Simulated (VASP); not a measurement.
# CeNi5 (P6/mmm) in VASP: relaxation of cell and atoms with PBEsol+U

Aim: the relaxation of cell and atoms of CeNi5 with PBEsol+U.

All numbers are computed with VASP 6.6.1; they aren't measurements. Logs are shortened: lines on timing, memory, paths and dates and some standing lists are left out, and cuts for length are marked.

### Step 1. The cell of the first run

It takes space group P6/mmm (No. 191, hexagonal). Conventional cell: a = 4.879 Å, b = 4.879 Å, c = 3.994 Å, α = 90.00°, β = 90.00°, γ = 120.00°. Ce (site symmetry 6/mmm) has 18 Ni at 2.82 to 3.15 Å within 3.7 Å. Within 3.2 Å of Ni (site symmetry -6m2) lie 9 Ni at 2.44 to 2.82 Å and 3 Ce at 2.82 Å. Within 3.2 Å of Ni (site symmetry mmm) lie 8 Ni at 2.44 Å and 4 Ce at 3.15 Å.

### Step 2. Relaxation of cell and atoms, PBEsol+U, collinear spin, ferromagnetic start

File INCAR:

```
SYSTEM = CeNi5
PREC = Accurate
ENCUT = 600
EDIFF = 1E-7
ISMEAR = 0
SIGMA = 0.1
LREAL = .False.
LASPH = .True.
NELM = 150
ALGO = Fast
ISIF = 3
LWAVE = .False.
LCHARG = .False.
ISPIN = 2
MAGMOM = 1 2 2 2 2 2
LORBIT = 11
LMAXMIX = 6
LDAU = .True.
LDAUTYPE = 2
LDAUL = 3 -1
LDAUU = 5 0
LDAUJ = 0 0
LDAUPRINT = 1
GGA = PS
IBRION = 2
NSW = 80
EDIFFG = -0.005
KPAR = 4
```

File KPOINTS:

```
Automatic mesh
0
Gamma
  9 9 8
  0 0 0
```

File POSCAR:

```
CeNi5
1.0
    4.8790000000      0.0000000000      0.0000000000
   -2.4395000000      4.2253379451      0.0000000000
    0.0000000000      0.0000000000      3.9940000000
Ce Ni
1 5
Direct
    0.0000000000      0.0000000000      0.0000000000
    0.3333333333      0.6666666667      0.0000000000
    0.6666666667      0.3333333333      0.0000000000
    0.5000000000      0.0000000000      0.5000000000
    0.5000000000      0.5000000000      0.5000000000
    0.0000000000      0.5000000000      0.5000000000
```

Potentials or basis: VASP PAW PBE potentials, release 64 (Ce, Ni).

Command:

```
$ cat potpaw_PBE.64/Ce/POTCAR potpaw_PBE.64/Ni/POTCAR > POTCAR
$ mpirun -np 4 vasp_std > vasp.out
```

OUTCAR:

```text
SYSTEM = CeNi5
   PREC = Accurate
   ENCUT = 600
   EDIFF = 1E-7
   ISMEAR = 0
   LREAL = .False.
   LASPH = .True.
   NELM = 150
   ISIF = 3
   ISPIN = 2
   LORBIT = 11
   GGA = PS
   IBRION = 2
   NSW = 80
   EDIFFG = -0.005

 ion  position               nearest neighbor table
   1  0.000  0.000  0.000-   2 2.82   3 2.82   3 2.82   2 2.82   3 2.82   2 2.82
   2  0.333  0.667  0.000-   6 2.44   6 2.44   4 2.44   4 2.44   5 2.44   5 2.44   1 2.82   3 2.82
                             3 2.82   1 2.82   1 2.82   3 2.82
   3  0.667  0.333  0.000-   6 2.44   6 2.44   4 2.44   4 2.44   5 2.44   5 2.44   2 2.82   1 2.82
                             2 2.82   1 2.82   1 2.82   2 2.82
   4  0.500  0.000  0.500-   5 2.44   6 2.44   5 2.44   6 2.44   2 2.44   3 2.44   2 2.44   3 2.44

   5  0.500  0.500  0.500-   6 2.44   6 2.44   4 2.44   4 2.44   2 2.44   3 2.44   2 2.44   3 2.44

   6  0.000  0.500  0.500-   5 2.44   5 2.44   4 2.44   4 2.44   2 2.44   3 2.44   2 2.44   3 2.44

  LATTYP: Found a hexagonal cell.
 ALAT       =     4.8790000000
 C/A-ratio  =     0.8186103710

  Lattice vectors:

 A1 = (   4.8790000000,   0.0000000000,   0.0000000000)
 A2 = (  -2.4395000000,   4.2253379451,   0.0000000000)
 A3 = (   0.0000000000,   0.0000000000,   3.9940000000)

Analysis of symmetry for initial positions (statically):
=====================================================================
 Subroutine PRICEL returns:
 Original cell was already a primitive cell.

 Routine SETGRP: Setting up the symmetry group for a
 hexagonal supercell.

 Subroutine GETGRP returns: Found 24 space group operations
 (whereof 24 operations were pure point group operations)
 out of a pool of 24 trial point group operations.

The static configuration has the point symmetry D_6h.

Analysis of symmetry for dynamics (positions and initial velocities):
=====================================================================
 Subroutine PRICEL returns:
 Original cell was already a primitive cell.

 Routine SETGRP: Setting up the symmetry group for a
 hexagonal supercell.

 Subroutine GETGRP returns: Found 24 space group operations
 (whereof 24 operations were pure point group operations)
 out of a pool of 24 trial point group operations.

The dynamic configuration has the point symmetry D_6h.

Analysis of structural, dynamic, and magnetic symmetry:
=====================================================================
 Subroutine PRICEL returns:
 Original cell was already a primitive cell.

 Routine SETGRP: Setting up the symmetry group for a
 hexagonal supercell.

 Subroutine GETGRP returns: Found 24 space group operations
 (whereof 24 operations were pure point group operations)
 out of a pool of 24 trial point group operations.

The overall configuration has the point symmetry D_6h.

 Subroutine INISYM returns: Found 24 space group operations
 (whereof 24 operations are pure point group operations),
 and found     1 'primitive' translations

[... 154 lines left out ...]
  ---------------------------------------------------
  ext. energy  EPLUGINS =         0.00000000
  ---------------------------------------------------
  free energy    TOTEN  =       -37.26655497 eV

  energy without entropy =      -37.22789411  energy(sigma->0) =      -37.24722454

------------------------ aborting loop because EDIFF is reached ----------------------------------------

  FORCE on cell =-STRESS in cart. coord.  units (eV):
  Direction    XX          YY          ZZ          XY          YZ          ZX
  --------------------------------------------------------------------------------------
  -------------------------------------------------------------------------------------
  Total       -3.6075593     -3.6075593     -3.7900318      0.0000000     -0.0000000     -0.0000000
  in kB      -70.1978376    -70.1978376    -73.7484854      0.0000000     -0.0000000     -0.0000000
  external PRESSURE =     -71.3813869 kB  Pullay stress =       0.0000000 kB
[... 29 lines left out ...]
 number of electron      62.0000028 magnetization      -0.0000096

 number of electron      62.0000028 magnetization       0.0000514

 E-fermi :  10.1544     XC(G=0): -13.1773

 val. band max:       10.1462598083   @ k =   0.4444   0.0000   0.3750
 cond. band min:      10.1550651006   @ k =   0.1111   0.0000   0.0000
 fundamental gap:      0.0088052922
 Fermi energy:        10.1544323718

 spin component 1

 k-point     1 :       0.0000    0.0000    0.0000
  band No.  band energies     occupation
      1     -25.0845      1.00000
      2      -7.7835      1.00000
      3      -7.7835      1.00000
      4      -7.4817      1.00000
      5       1.9834      1.00000
      6       5.4397      1.00000
[... 2486 lines left out ...]
--------------------------------------- Ionic step        9  -------------------------------------------

 number of electron      61.9999976 magnetization       0.0003362

atom =   1  type =  1  l = 3

 onsite density matrix

spin component  1

  0.1118  0.0000  0.0000  0.0000 -0.0000  0.0000 -0.0000
  0.0000  0.0393  0.0000 -0.0000 -0.0000  0.0000 -0.0000
  0.0000  0.0000  0.0465 -0.0000 -0.0000  0.0000  0.0000
  0.0000 -0.0000 -0.0000  0.0252 -0.0000  0.0000  0.0000
 -0.0000 -0.0000 -0.0000 -0.0000  0.0465 -0.0000  0.0000
  0.0000  0.0000  0.0000  0.0000 -0.0000  0.0393  0.0000
 -0.0000 -0.0000  0.0000  0.0000  0.0000  0.0000  0.0306

spin component  2

  0.1118  0.0000  0.0000  0.0000 -0.0000  0.0000 -0.0000
  0.0000  0.0393  0.0000 -0.0000 -0.0000  0.0000 -0.0000
  0.0000  0.0000  0.0465 -0.0000 -0.0000  0.0000  0.0000
  0.0000 -0.0000 -0.0000  0.0252 -0.0000  0.0000  0.0000
 -0.0000 -0.0000 -0.0000 -0.0000  0.0465 -0.0000  0.0000
  0.0000  0.0000  0.0000  0.0000 -0.0000  0.0393  0.0000
 -0.0000 -0.0000  0.0000  0.0000  0.0000  0.0000  0.0306

 occupancies and eigenvectors

  o =  0.0252  v =  0.0000  0.0000  0.0000  0.0000  0.0000  0.0000  0.0000  0.0000 -0.0000 -0.0000 -1.0000  0.0000  0.0000  0.0000      0.0000  0.0000  0.0000  0.0000  0.0000  0.0000  0.0000  0.0000  0.0000  0.0000  0.0000  0.0000  0.0000  0.0000
  o =  0.0252  v =  0.0000 -0.0000 -0.0000 -1.0000 -0.0000  0.0000  0.0000  0.0000  0.0000  0.0000  0.0000  0.0000  0.0000  0.0000      0.0000  0.0000  0.0000  0.0000  0.0000  0.0000  0.0000  0.0000  0.0000  0.0000  0.0000  0.0000  0.0000  0.0000
  o =  0.0306  v = -0.0000 -0.0000  0.0000 -0.0000  0.0000  0.0000 -1.0000  0.0000  0.0000  0.0000  0.0000  0.0000  0.0000  0.0000      0.0000  0.0000  0.0000  0.0000  0.0000  0.0000  0.0000  0.0000  0.0000  0.0000  0.0000  0.0000  0.0000  0.0000
  o =  0.0306  v =  0.0000  0.0000  0.0000  0.0000  0.0000  0.0000  0.0000 -0.0000 -0.0000  0.0000 -0.0000  0.0000  0.0000 -1.0000      0.0000  0.0000  0.0000  0.0000  0.0000  0.0000  0.0000  0.0000  0.0000  0.0000  0.0000  0.0000  0.0000  0.0000
  o =  0.0393  v =  0.0000  0.0149  0.0000 -0.0000 -0.0000 -0.9999 -0.0000  0.0000  0.0000  0.0000  0.0000  0.0000  0.0000  0.0000      0.0000  0.0000  0.0000  0.0000  0.0000  0.0000  0.0000  0.0000  0.0000  0.0000  0.0000  0.0000  0.0000  0.0000
  o =  0.0393  v = -0.0000  0.9999  0.0000  0.0000  0.0000  0.0149 -0.0000  0.0000  0.0000  0.0000  0.0000  0.0000  0.0000  0.0000      0.0000  0.0000  0.0000  0.0000  0.0000  0.0000  0.0000  0.0000  0.0000  0.0000  0.0000  0.0000  0.0000  0.0000
  o =  0.0393  v =  0.0000  0.0000  0.0000  0.0000  0.0000  0.0000  0.0000  0.0000  0.0252  0.0000 -0.0000  0.0000 -0.9997 -0.0000      0.0000  0.0000  0.0000  0.0000  0.0000  0.0000  0.0000  0.0000  0.0000  0.0000  0.0000  0.0000  0.0000  0.0000
  o =  0.0393  v =  0.0000  0.0000  0.0000  0.0000  0.0000  0.0000  0.0000 -0.0000  0.9997 -0.0000  0.0000  0.0000  0.0252 -0.0000      0.0000  0.0000  0.0000  0.0000  0.0000  0.0000  0.0000  0.0000  0.0000  0.0000  0.0000  0.0000  0.0000  0.0000
  o =  0.0465  v = -0.0000  0.0000 -0.0000 -0.0000 -1.0000  0.0000 -0.0000  0.0000  0.0000  0.0000  0.0000  0.0000  0.0000  0.0000      0.0000  0.0000  0.0000  0.0000  0.0000  0.0000  0.0000  0.0000  0.0000  0.0000  0.0000  0.0000  0.0000  0.0000
  o =  0.0465  v =  0.0000  0.0000 -1.0000  0.0000  0.0000 -0.0000  0.0000  0.0000  0.0000  0.0000  0.0000  0.0000  0.0000  0.0000      0.0000  0.0000  0.0000  0.0000  0.0000  0.0000  0.0000  0.0000  0.0000  0.0000  0.0000  0.0000  0.0000  0.0000
  o =  0.0465  v =  0.0000  0.0000  0.0000  0.0000  0.0000  0.0000  0.0000 -0.0000  0.0000 -0.0000 -0.0000 -1.0000 -0.0000 -0.0000      0.0000  0.0000  0.0000  0.0000  0.0000  0.0000  0.0000  0.0000  0.0000  0.0000  0.0000  0.0000  0.0000  0.0000
  o =  0.0465  v =  0.0000  0.0000  0.0000  0.0000  0.0000  0.0000  0.0000  0.0000 -0.0000 -1.0000  0.0000  0.0000 -0.0000  0.0000      0.0000  0.0000  0.0000  0.0000  0.0000  0.0000  0.0000  0.0000  0.0000  0.0000  0.0000  0.0000  0.0000  0.0000
  o =  0.1118  v =  0.0000  0.0000  0.0000  0.0000  0.0000  0.0000  0.0000  1.0000  0.0000  0.0000  0.0000 -0.0000  0.0000 -0.0000      0.0000  0.0000  0.0000  0.0000  0.0000  0.0000  0.0000  0.0000  0.0000  0.0000  0.0000  0.0000  0.0000  0.0000
  o =  0.1118  v =  1.0000  0.0000  0.0000  0.0000 -0.0000  0.0000 -0.0000  0.0000  0.0000  0.0000  0.0000  0.0000  0.0000  0.0000      0.0000  0.0000  0.0000  0.0000  0.0000  0.0000  0.0000  0.0000  0.0000  0.0000  0.0000  0.0000  0.0000  0.0000

 number of electron      61.9999976 magnetization      -0.0000358

 Free energy of the ion-electron system (eV)
  ---------------------------------------------------
  ext. energy  EPLUGINS =         0.00000000
  ---------------------------------------------------
  free energy    TOTEN  =       -37.33766615 eV

  energy without entropy =      -37.29506603  energy(sigma->0) =      -37.31636609

 E-fermi :   9.4779     XC(G=0): -12.8983

 val. band max:        9.4735885075   @ k =   0.1111   0.0000   0.0000
 cond. band min:       9.4913603572   @ k =   0.4444   0.1111   0.5000
 fundamental gap:      0.0177718497
 Fermi energy:         9.4778858146

 spin component 1

 k-point     1 :       0.0000    0.0000    0.0000
  band No.  band energies     occupation
      1     -25.8306      1.00000
      2      -8.4652      1.00000
      3      -8.4652      1.00000
      4      -8.2418      1.00000
      5       1.5656      1.00000
      6       5.0517      1.00000
[... 2236 lines left out ...]
  FREE ENERGIE OF THE ION-ELECTRON SYSTEM (eV)
  ---------------------------------------------------
  free  energy   TOTEN  =       -37.3376661514 eV

  energy  without entropy=      -37.2950660333  energy(sigma->0) =      -37.31636609

 reached required accuracy - stopping structural energy minimisation

 total charge

# of ion       s       p       d       f       tot
--------------------------------------------------
    1        2.042   5.691   1.173   0.673   9.578
    2        0.566   0.491   8.387   0.000   9.444
    3        0.566   0.491   8.387   0.000   9.444
    4        0.553   0.513   8.346   0.000   9.412
    5        0.553   0.513   8.346   0.000   9.412
    6        0.553   0.513   8.346   0.000   9.412
--------------------------------------------------
tot          4.833   8.211  42.986   0.673  56.703

 magnetization (x)

# of ion       s       p       d       f       tot
--------------------------------------------------
    1       -0.000  -0.000  -0.000   0.000  -0.000
    2       -0.000  -0.000   0.000   0.000   0.000
    3       -0.000  -0.000   0.000   0.000   0.000
    4       -0.000  -0.000   0.000   0.000   0.000
    5       -0.000  -0.000   0.000   0.000   0.000
    6       -0.000  -0.000   0.000   0.000   0.000
--------------------------------------------------
tot         -0.000  -0.000   0.000   0.000   0.000
```

Wall time 19 min (4 MPI ranks of Intel Xeon 6975P-C (Granite Rapids), shared host); peak memory 0.6 GiB.

What came out:

* Free energy: -37.3377 eV
* Relaxed volume: 13.17 Å³/atom
* Relaxed cell: a = 4.817 Å, b = 4.817 Å, c = 3.932 Å, α = 90.00°, β = 90.00°, γ = 120.00°
* Space group after relaxing (to 0.05 Å): P6/mmm (No. 191)
* Energy gained by relaxing: 11.9 meV/atom
* Ionic steps: 9
* Pressure after relaxing: 0.0 GPa
* Band gap on the k mesh: zero (filled and empty bands overlap)
* Net moment: 0.00 μB per cell
* Valence electrons inside the program's atomic spheres: Ce 9.58; Ni 9.44, 9.41

Step by step:
| step | energy change (eV) | largest force (eV/Å) | pressure (GPa) | volume (Å³) |
| --- | --- | --- | --- | --- |
| 1 | 0.0000 | 0.0000 | -7.14 | 82.34 |
| 2 | 0.0374 | 0.0000 | 9.72 | 75.26 |
| 3 | -0.0709 | 0.0000 | -0.21 | 79.10 |
| 4 | -0.0710 | 0.0000 | -0.03 | 79.01 |
| 5 | -0.0710 | 0.0000 | 0.17 | 78.95 |
| 6 | -0.0711 | 0.0000 | -0.17 | 79.09 |
| 7 | -0.0711 | 0.0000 | -0.07 | 79.05 |
| 8 | -0.0711 | 0.0000 | -0.12 | 79.06 |
| 9 | -0.0711 | 0.0000 | -0.04 | 79.02 |

Final structure:
```xyz
6
Lattice="4.8173 0.0000 0.0000 -2.4086 4.1719 0.0000 0.0000 0.0000 3.9320" Properties=species:S:1:pos:R:3 pbc="T T T"
Ce    0.0000    0.0000    0.0000
Ni    0.0000    2.7813    0.0000
Ni    2.4086    1.3906    0.0000
Ni    2.4086    0.0000    1.9660
Ni    1.2043    2.0859    1.9660
Ni   -1.2043    2.0859    1.9660
```

Eigenvalues of the final occupation matrices:
```tsv
site	spin	trace	eigenvalues
site 1 f	1	0.34	0.03 0.03 0.04 0.04 0.05 0.05 0.11
site 1 f	2	0.34	0.03 0.03 0.04 0.04 0.05 0.05 0.11
```

Caveat: the magnetic or orbital state may not be the lowest; the starting moments collapsed, and a magnetic state may lie lower; the PAW data sets were made with another functional, which shifts forces and pressure a little; spin-orbit coupling is left out, which moves the levels of the heavy elements. The state reached can hang on the start; a lower one may exist.
